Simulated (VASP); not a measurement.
# MgCd3 in VASP: further runs

Runs on MgCd3. Level: PBEsol. Tasks: single point.

Program: VASP 6.6.1. These are calculated values, not measurements. Logs are shortened: lines on timing, memory, paths and dates and some standing lists are left out, and cuts for length are marked.

## 1. The cell of the first run

The typed cell holds 8 atoms: a = 6.293 Å, b = 6.293 Å, c = 5.093 Å, α = 90.00°, β = 90.00°, γ = 120.00°.

## 2. Single point, PBEsol

INCAR

```
PREC = Accurate
ENCUT = 520
EDIFF = 1E-6
ISMEAR = -1
SIGMA = 0.0741
LREAL = F
LASPH = T
NELM = 60
ALGO = Normal
ISIF = 2
LWAVE = F
LCHARG = F
GGA = PS
NBANDS = 48
```

KPOINTS

```
regular mesh
0
Gamma
  4 4 4
```

POSCAR

```
MgCd3
1.0
    6.2926890000      0.0000000000      0.0000000000
   -3.1463440000      5.4496290000      0.0000000000
    0.0000000000      0.0000000000      5.0928030000
Mg Cd
2 6
Direct
    0.3333000000      0.6667000000      0.2500000000
    0.6666000000      0.3333000000      0.7500000000
    0.8330000000      0.6660000000      0.2500000000
    0.1670000000      0.8330000000      0.7500000000
    0.3340000000      0.1670000000      0.2500000000
    0.1670000000      0.3340000000      0.7500000000
    0.8330000000      0.1670000000      0.2500000000
    0.6660000000      0.8330000000      0.7500000000
```

Potentials or basis: VASP PAW PBE potentials, release 64 (Mg, Cd).

On the command line:

```console
> cat potpaw_PBE.64/Mg/POTCAR potpaw_PBE.64/Cd/POTCAR > POTCAR
> mpirun -np 1 vasp_std > vasp.out
```

OUTCAR:

```text
PREC = Accurate
   ENCUT = 520
   EDIFF = 1E-6
   ISMEAR = -1
   LREAL = F
   LASPH = T
   NELM = 60
   ISIF = 2
   GGA = PS

 ion  position               nearest neighbor table
   1  0.333  0.667  0.250-   4 3.13   4 3.13   8 3.13   8 3.13   6 3.13   6 3.13   3 3.15   5 3.15
                             7 3.15   7 3.15   3 3.15   5 3.15
   2  0.667  0.333  0.750-   5 3.13   5 3.13   7 3.13   7 3.13   3 3.13   3 3.13   6 3.15   4 3.15
                             8 3.15   8 3.15   6 3.15   4 3.15
   3  0.833  0.666  0.250-   2 3.13   2 3.13   8 3.13   8 3.13   4 3.13   4 3.13   7 3.14   5 3.14
                             1 3.15   1 3.15   7 3.15   5 3.15
   4  0.167  0.833  0.750-   1 3.13   1 3.13   3 3.13   3 3.13   5 3.13   5 3.13   8 3.14   6 3.14
                             2 3.15   2 3.15   8 3.15   6 3.15
   5  0.334  0.167  0.250-   2 3.13   2 3.13   6 3.13   6 3.13   4 3.13   4 3.13   7 3.14   3 3.14
                             1 3.15   1 3.15   7 3.15   3 3.15
   6  0.167  0.334  0.750-   1 3.13   1 3.13   5 3.13   5 3.13   7 3.13   7 3.13   4 3.14   8 3.14
                             2 3.15   2 3.15   4 3.15   8 3.15
   7  0.833  0.167  0.250-   2 3.13   2 3.13   6 3.13   6 3.13   8 3.13   8 3.13   5 3.14   3 3.14
                             1 3.15   1 3.15   5 3.15   3 3.15
   8  0.666  0.833  0.750-   1 3.13   1 3.13   3 3.13   3 3.13   7 3.13   7 3.13   4 3.14   6 3.14
                             2 3.15   2 3.15   4 3.15   6 3.15

  LATTYP: Found a hexagonal cell.
 ALAT       =     6.2926890000
 C/A-ratio  =     0.8093206259

  Lattice vectors:

 A1 = (   6.2926890000,   0.0000000000,   0.0000000000)
 A2 = (  -3.1463440000,   5.4496290000,   0.0000000000)
 A3 = (   0.0000000000,   0.0000000000,   5.0928030000)

Analysis of symmetry for initial positions (statically):
=====================================================================
 Subroutine PRICEL returns:
 Original cell was already a primitive cell.

 Routine SETGRP: Setting up the symmetry group for a
 hexagonal supercell.

 Subroutine GETGRP returns: Found  4 space group operations
 (whereof  2 operations were pure point group operations)
 out of a pool of 24 trial point group operations.

The static configuration has the point symmetry C_2 .
 The point group associated with its full space group is C_2v.

Analysis of symmetry for dynamics (positions and initial velocities):
=====================================================================
 Subroutine PRICEL returns:
 Original cell was already a primitive cell.

 Routine SETGRP: Setting up the symmetry group for a
 hexagonal supercell.

 Subroutine GETGRP returns: Found  4 space group operations
 (whereof  2 operations were pure point group operations)
 out of a pool of 24 trial point group operations.

The dynamic configuration has the point symmetry C_2 .
 The point group associated with its full space group is C_2v.

 Subroutine INISYM returns: Found  4 space group operations
 (whereof  2 operations are pure point group operations),
 and found     1 'primitive' translations

----------------------------------------------------------------------------------------

                                     Primitive cell

  volume of cell :     174.6466

  direct lattice vectors                    reciprocal lattice vectors
     6.292689000  0.000000000  0.000000000     0.158914575  0.091749350  0.000000000
    -3.146344000  5.449629000  0.000000000     0.000000000  0.183498730  0.000000000
     0.000000000  0.000000000  5.092803000     0.000000000  0.000000000  0.196355524

  length of vectors
     6.292689000  6.292689155  5.092803000     0.183498734  0.183498730  0.196355524

  position of ions in fractional coordinates (direct lattice)
     0.333300000  0.666700000  0.250000000
     0.666600000  0.333300000  0.750000000
     0.833000000  0.666000000  0.250000000
     0.167000000  0.833000000  0.750000000
     0.334000000  0.167000000  0.250000000
     0.167000000  0.334000000  0.750000000
     0.833000000  0.167000000  0.250000000
     0.666000000  0.833000000  0.750000000

  ion indices of the primitive-cell ions
   primitive index   ion index
                 1           1
                 2           2
                 3           3
                 4           4
                 5           5
                 6           6
                 7           7
                 8           8

----------------------------------------------------------------------------------------

 KPOINTS: regular mesh

Automatic generation of k-mesh.
 Grid dimensions read from file:
 generate k-points for:    4    4    4

 Generating k-lattice:

  Cartesian coordinates                     Fractional coordinates (reciprocal lattice)
     0.039728644  0.022937338  0.000000000     0.250000000  0.000000000  0.000000000
     0.000000000  0.045874682  0.000000000     0.000000000  0.250000000  0.000000000
     0.000000000  0.000000000  0.049088881     0.000000000  0.000000000  0.250000000

  Length of vectors
     0.045874684  0.045874682  0.049088881

  Shift w.r.t. Gamma in fractional coordinates (k-lattice)
     0.000000000  0.000000000  0.000000000

 Subroutine IBZKPT returns following result:
 ===========================================

 Found     21 irreducible k-points:

 Following reciprocal coordinates:
            Coordinates               Weight
  0.000000  0.000000  0.000000      1.000000
  0.250000  0.000000  0.000000      4.000000
  0.000000  0.250000  0.000000      2.000000
  0.500000  0.000000  0.000000      2.000000
  0.000000  0.500000  0.000000      1.000000
  0.250000  0.250000  0.000000      4.000000
[... 13 lines left out ...]
  0.250000  0.250000  0.500000      4.000000
  0.500000  0.250000  0.500000      2.000000
   k-points           NKPTS =     21   k-points in BZ     NKDIM =     21   number of bands    NBANDS=     48
   number of dos      NEDOS =    301   number of ions     NIONS =      8
   total plane-waves  NPLWV =  92160
   dimension x,y,z NGX =    48 NGY =   48 NGZ =   40
   dimension x,y,z NGXF=    96 NGYF=   96 NGZF=   80
   ions per type =               2   6
   NGX,Y,Z   is equivalent  to a cutoff of  12.68, 12.68, 13.06 a.u.
   NGXF,Y,Z  is equivalent  to a cutoff of  25.36, 25.36, 26.11 a.u.
 SYSTEM =  unknown system
   PREC   = accura    normal or accurate (medium, high low for compatibility)
   ISTART =      0    job   : 0-new  1-cont  2-samecut
   ICHARG =      2    charge: 1-file 2-atom 10-const
   ISPIN  =      1    spin polarized calculation?
   LNONCOLLINEAR =      F non collinear calculations
   LSORBIT =      F    spin-orbit coupling
   LASPH  =      T    aspherical Exc in radial PAW
   ENCUT  =  520.0 eV  38.22 Ry    6.18 a.u.  11.70 11.70  9.47*2*pi/ulx,y,z
   NELM   =     60;   NELMIN=  2; NELMDL= -5     # of ELM steps
   EDIFF  = 0.1E-05   stopping-criterion for ELM
   LREAL  =      F    real-space projection
   EDIFFG = 0.1E-04   stopping-criterion for IOM
   NSW    =      0    number of steps for IOM
   IBRION =     -1    ionic relax: 0-MD 1-quasi-New 2-CG
   NFREE  =      0    steps in history (QN), initial steepest desc. (CG)
   ISIF   =      2    stress and relaxation
   ISYM   =      2    0-nonsym 1-usesym 2-fastsym
   POTIM  = 0.5000    time-step for ionic-motion
   TEBEG  =    0.0;   TEEND  =   0.0 temperature during run
   PSTRESS=    0.0 pullay stress
   NELECT =      76.0000    total number of electrons
   NUPDOWN=      -1.0000    fix difference up-down
   EMIN   =  10.00;   EMAX   =-10.00  energy-range for DOS
   EFERMI =   0.00;   METHOD = LEGACY
   ISMEAR =    -1;   SIGMA  =   0.07  broadening in eV -4-tet -1-fermi 0-gaus
   EFERMI_NEDOS =   21; number of points for ismear=-14 and -15
   IALGO  =     38    algorithm
   IMIX   =      4    mixing-type and parameters
     AMIX     =   0.40;   BMIX     =  1.00
     AMIX_MAG =   1.60;   BMIX_MAG =  1.00
  volume/ion in A,a.u.               =      21.83       147.32
  Fermi-wavevector in a.u.,A,eV,Ry     =   1.240584  2.344363 20.940011  1.539047
  Thomas-Fermi vector in A             =   2.375018
   LORBIT       =      0    0 simple, 1 ext, 2 COOP (PROOUT), +10 PAW based schemes
   GGA     = PS    functional components
   LHFCALC =     F    Hartree Fock is set to
   AEXX    =    0.0000 exact exchange contribution
   IVDW    =     0    specifies the selected vdW correction
   LEPSILON=     F    determine dielectric tensor
   LRPA    =     F    only Hartree local field effects (RPA)
 non-spin polarized calculation
  energy-cutoff  :      520.00
  volume of cell :      174.65
 maximum number of plane-waves:      4724
 NGX is ok and might be reduce to    48
   NGX = 23   NGY = 23   NGZ = 19

 number of electron      75.9999965 magnetization

 Free energy of the ion-electron system (eV)
  ---------------------------------------------------
  ext. energy  EPLUGINS =         0.00000000
  ---------------------------------------------------
  free energy    TOTEN  =       -11.30503135 eV

  energy without entropy =      -11.24992831  energy(sigma->0) =      -11.27747983

 E-fermi :   2.5695     XC(G=0): -10.5437

 val. band max:        2.5536879843   @ k =   0.0000   0.2500   0.2500
 cond. band min:       3.2450210313   @ k =   0.2500   0.2500   0.5000
 fundamental gap:      0.6913330470
 Fermi energy:         2.5694600331

 k-point     1 :       0.0000    0.0000    0.0000
  band No.  band energies     occupation
      1      -6.7618      2.00000
      2      -6.7232      2.00000
      3      -6.6727      2.00000
      4      -6.6727      2.00000
      5      -6.6114      2.00000
      6      -6.5680      2.00000
[... 40 lines left out ...]
     47       6.5510      0.00000
     48       7.2667      0.00000

 k-point     2 :       0.2500    0.0000    0.0000
  band No.  band energies     occupation
      1      -6.6786      2.00000
      2      -6.6551      2.00000
      3      -6.6431      2.00000
      4      -6.5679      2.00000
      5      -6.5371      2.00000
      6      -6.4758      2.00000
[... 40 lines left out ...]
     47       7.3928      0.00000
     48       7.7456      0.00000

 k-point     3 :       0.0000    0.2500    0.0000
  band No.  band energies     occupation
      1      -6.6786      2.00000
      2      -6.6551      2.00000
      3      -6.6431      2.00000
      4      -6.5679      2.00000
      5      -6.5371      2.00000
      6      -6.4758      2.00000
[... 40 lines left out ...]
     47       7.3928      0.00000
     48       7.7455      0.00000

 k-point     4 :       0.5000    0.0000    0.0000
  band No.  band energies     occupation
      1      -6.6480      2.00000
      2      -6.5634      2.00000
      3      -6.5108      2.00000
      4      -6.4842      2.00000
      5      -6.4714      2.00000
      6      -6.3863      2.00000
[... 805 lines left out ...]
     47       8.3442      0.00000
     48       8.3442      0.00000

 k-point    20 :       0.2500    0.2500    0.5000
  band No.  band energies     occupation
      1      -6.5506      2.00000
      2      -6.5505      2.00000
      3      -6.5215      2.00000
      4      -6.5215      2.00000
      5      -6.4206      2.00000
      6      -6.4205      2.00000
[... 40 lines left out ...]
     47       9.2213      0.00000
     48       9.2214      0.00000

 k-point    21 :       0.5000    0.2500    0.5000
  band No.  band energies     occupation
      1      -6.5506      2.00000
      2      -6.5506      2.00000
      3      -6.5215      2.00000
      4      -6.5215      2.00000
      5      -6.4205      2.00000
      6      -6.4205      2.00000
[... 40 lines left out ...]
     47       9.2212      0.00000
     48       9.2212      0.00000

------------------------ aborting loop because EDIFF is reached ----------------------------------------

  FORCE on cell =-STRESS in cart. coord.  units (eV):
  Direction    XX          YY          ZZ          XY          YZ          ZX
  --------------------------------------------------------------------------------------
  -------------------------------------------------------------------------------------
  Total       -3.6208357     -3.6211801     -2.7217333     -0.0000003      0.0000000      0.0000000
  in kB      -33.2169168    -33.2200764    -24.9687075     -0.0000030      0.0000000      0.0000000
  external PRESSURE =     -30.4685669 kB  Pullay stress =       0.0000000 kB

 VOLUME and BASIS-vectors are now :
 -----------------------------------------------------------------------------
  energy-cutoff  :      520.00
  volume of cell :      174.65
      direct lattice vectors                 reciprocal lattice vectors
     6.292689000  0.000000000  0.000000000     0.158914575  0.091749350  0.000000000
    -3.146344000  5.449629000  0.000000000     0.000000000  0.183498730  0.000000000
     0.000000000  0.000000000  5.092803000     0.000000000  0.000000000  0.196355524

 POSITION                                       TOTAL-FORCE (eV/Angst)
 -----------------------------------------------------------------------------------
     -0.00031      3.63327      1.27320         0.000703     -0.000416     -0.000000
      3.14603      1.81636      3.81960         0.000703      0.000416     -0.000000
      3.14634      3.62945      1.27320        -0.000384      0.061000     -0.000000
     -1.57003      4.53954      3.81960        -0.053203      0.030243     -0.000000
      1.57632      0.91009      1.27320        -0.053203     -0.030243      0.000000
      0.00000      1.82018      3.81960        -0.000384     -0.061000     -0.000000
      4.71637      0.91009      1.27320         0.052884     -0.030503     -0.000000
      1.57003      4.53954      3.81960         0.052884      0.030503      0.000000
 -----------------------------------------------------------------------------------
    total drift:                                0.000024     -0.000000     -0.000000

  FREE ENERGIE OF THE ION-ELECTRON SYSTEM (eV)
  ---------------------------------------------------
  free  energy   TOTEN  =       -11.3050313481 eV

  energy  without entropy=      -11.2499283113  energy(sigma->0) =      -11.27747983
```

Wall time 2.4 min (1 thread of Intel Xeon 6975P-C, shared host); peak memory 0.36 GiB.

Results:

- Free energy: -11.3050 eV
- Pressure: -3.0 GPa
- Largest force: 0.061 eV/Å
- Band gap on the k mesh: zero (band 38 reaches 3.26 eV, above the bottom of band 39 at 1.98 eV)

Forces in eV/Å, atoms in the order of the input:
```
Mg   0.001  0.000  0.000
Mg   0.001  0.000  0.000
Cd   0.000  0.061  0.000
Cd  -0.053  0.030  0.000
Cd  -0.053 -0.030  0.000
Cd   0.000 -0.061  0.000
Cd   0.053 -0.031  0.000
Cd   0.053  0.031  0.000
```

Caveat: the PAW data sets were made with another functional, which shifts forces and pressure a little.

## 3. Single point, PBEsol

INCAR

```
SYSTEM = MgCd3
PREC = Accurate
ENCUT = 520
EDIFF = 1E-6
ISMEAR = -1
SIGMA = 0.0741
LREAL = .False.
LASPH = .True.
NELM = 80
ALGO = Normal
ISIF = 2
LWAVE = .False.
LCHARG = .False.
GGA = PS
NBANDS = 48
```

KPOINTS

```
Automatic mesh
0
Gamma
  4 4 4
  0 0 0
```

POSCAR is that of step 2.

Potentials or basis: VASP PAW PBE potentials, release 64 (Mg, Cd).

On the command line:

```console
> cat potpaw_PBE.64/Mg/POTCAR potpaw_PBE.64/Cd/POTCAR > POTCAR
> mpirun -np 1 vasp_std > vasp.out
```

Run time: 2.5 min. Hardware: 1 thread of Intel Xeon 6975P-C, shared host; peak memory 0.36 GiB.

Results (log left out):

* Free energy: -11.3050 eV
* Pressure: -3.0 GPa
* Largest force: 0.061 eV/Å
* Band gap on the k mesh: zero (band 38 reaches 3.26 eV, above the bottom of band 39 at 1.98 eV)

Forces in eV/Å, atoms in the order of the input:
```
Mg   0.001  0.000  0.000
Mg   0.001  0.000  0.000
Cd   0.000  0.061  0.000
Cd  -0.053  0.030  0.000
Cd  -0.053 -0.030  0.000
Cd   0.000 -0.061  0.000
Cd   0.053 -0.031  0.000
Cd   0.053  0.031  0.000
```

Stress tensor (GPa, compression positive):
```
-3.32  0.00  0.00
 0.00 -3.32  0.00
 0.00  0.00 -2.50
```

Levels at points of the mesh, in eV from the Fermi level:
| k point | band 36 | band 37 | band 38 | band 39 | band 40 | band 41 |
| --- | --- | --- | --- | --- | --- | --- |
| (0.00, 0.00, 0.00) | -2.40 | -2.36 | -2.03 | -0.56 | 3.03 | 3.03 |
| (0.50, 0.00, 0.00) | -0.14 | -0.13 | -0.03 | 1.36 | 1.49 | 1.65 |
| (0.00, 0.50, 0.00) | -0.14 | -0.13 | -0.03 | 1.36 | 1.49 | 1.65 |
| (0.00, 0.00, 0.50) | -1.45 | -1.37 | -1.37 | -0.59 | -0.59 | -0.59 |
| (0.50, 0.00, 0.50) | -2.39 | -2.04 | -2.04 | 2.82 | 2.82 | 3.33 |
| (0.00, 0.50, 0.50) | -2.39 | -2.04 | -2.04 | 2.82 | 2.82 | 3.33 |

Caveat: the PAW data sets were made with another functional, which shifts forces and pressure a little.
